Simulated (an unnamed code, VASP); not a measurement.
## TiPb in VASP and in the unnamed code

Contents of INCAR:

```
PREC     = Accurate       # precision mode
ENCUT    = 500            # plane-wave cutoff, eV
EDIFF    = 1E-6           # SCF threshold, eV
ISMEAR   = 0              # smearing method
SIGMA    = 0.1            # smearing width, eV
LREAL    = False          # projectors in reciprocal space
LASPH    = True           # aspherical terms in the spheres
NELM     = 120            # most SCF steps
ALGO     = Normal         # electronic algorithm
ISIF     = 2              # what is computed and relaxed
LWAVE    = False          # write WAVECAR
LCHARG   = False          # write CHGCAR
GGA      = PS             # functional
NBANDS   = 20             # bands
GGA_COMPAT= False
```

KPOINTS

```
Automatic mesh
0
Gamma
  4 6 6
```

File POSCAR:

```
TiPb
1.0
    4.0354937136      0.0000000000      0.0000000000
    0.0000000000      1.8332846464      2.3458438109
    0.0000000000     -1.8332846464      2.3458438109
Ti Pb
1 1
Direct
    0.0000000000      0.0518470461      0.0518470461
    0.5000000000      0.5496529539      0.5496529539
```

Input for the unnamed code:

```yaml
crystal:
  lattice:
    - [4.0354937136, 0.0, 0.0]
    - [0.0, 1.8332846464, 2.3458438109]
    - [0.0, -1.8332846464, 2.3458438109]
  atoms:
    - { symbol: Ti, position: [0.0, 0.0518470461, 0.0518470461] }
    - { symbol: Pb, position: [0.5, 0.5496529539, 0.5496529539] }
basis:
  ecutwfc: 420
kpoints:
  mp_grid: { grid: [4, 6, 6] }
hamiltonian:
  xc: pbesol
scf:
  occupations: { method: gaussian, width: 0.1 }
output:
  forces: true
  stress: true
  eigenvalues: true
```

Change from the starting cell: Si replaced by Pb, lengths x 1.077, strained.

Alike in both runs: task single point; functional PBEsol; k mesh 4 × 6 × 6; occupations gaussian, width 0.1 eV; no spin polarisation.

|  | VASP | unnamed code |
| --- | --- | --- |
| version | VASP 6.6.1 | unnamed code |
| potentials or method | VASP PAW PBE potentials, release 64 (Ti_sv, Pb_d) | scalar-relativistic, plane waves, PAW |
| plane-wave cutoff (eV) | 500 | 420 |
| valence electrons in the cell | 26 | 26 |

The unnamed code gave:

- gap on the k mesh at the Fermi level (eV): none
- pressure (GPa): 24.7
- traceless stress, the component that is largest in VASP (GPa): 4.61

**Question.** What did VASP give for the same quantities?

**Answer.** gap on the k mesh at the Fermi level (eV): none; pressure (GPa): 24.6; traceless stress, the component that is largest in VASP (GPa): 4.59.

VASP's potentials were made for PBE, not for PBEsol. A gap of «none» marks a metal or a gap that the smearing closes. The functional is the same, so the differences come from potentials, cutoffs and numerics.

The k mesh is coarse, so the values compare programs but aren't converged. Neither program's run includes spin-orbit coupling.

Run times:

|  | VASP | unnamed code |
| --- | --- | --- |
| wall time | not given | 2.5 s |
| run on | 1 core | 1 thread |
| processor | Intel Xeon (Emerald Rapids) | not recorded |
| launch command | `mpirun -np 1 vasp_std > vasp.out` | `dft run input.yaml --threads 1 --pin off --max-ram 1331MiB --backend cpu --events-out ev --progress --plain --runs-dir out` |

Each time is that of a single run on a shared host, so it is rough. A run may also have computed things that aren't shown. The unnamed code was a development build.
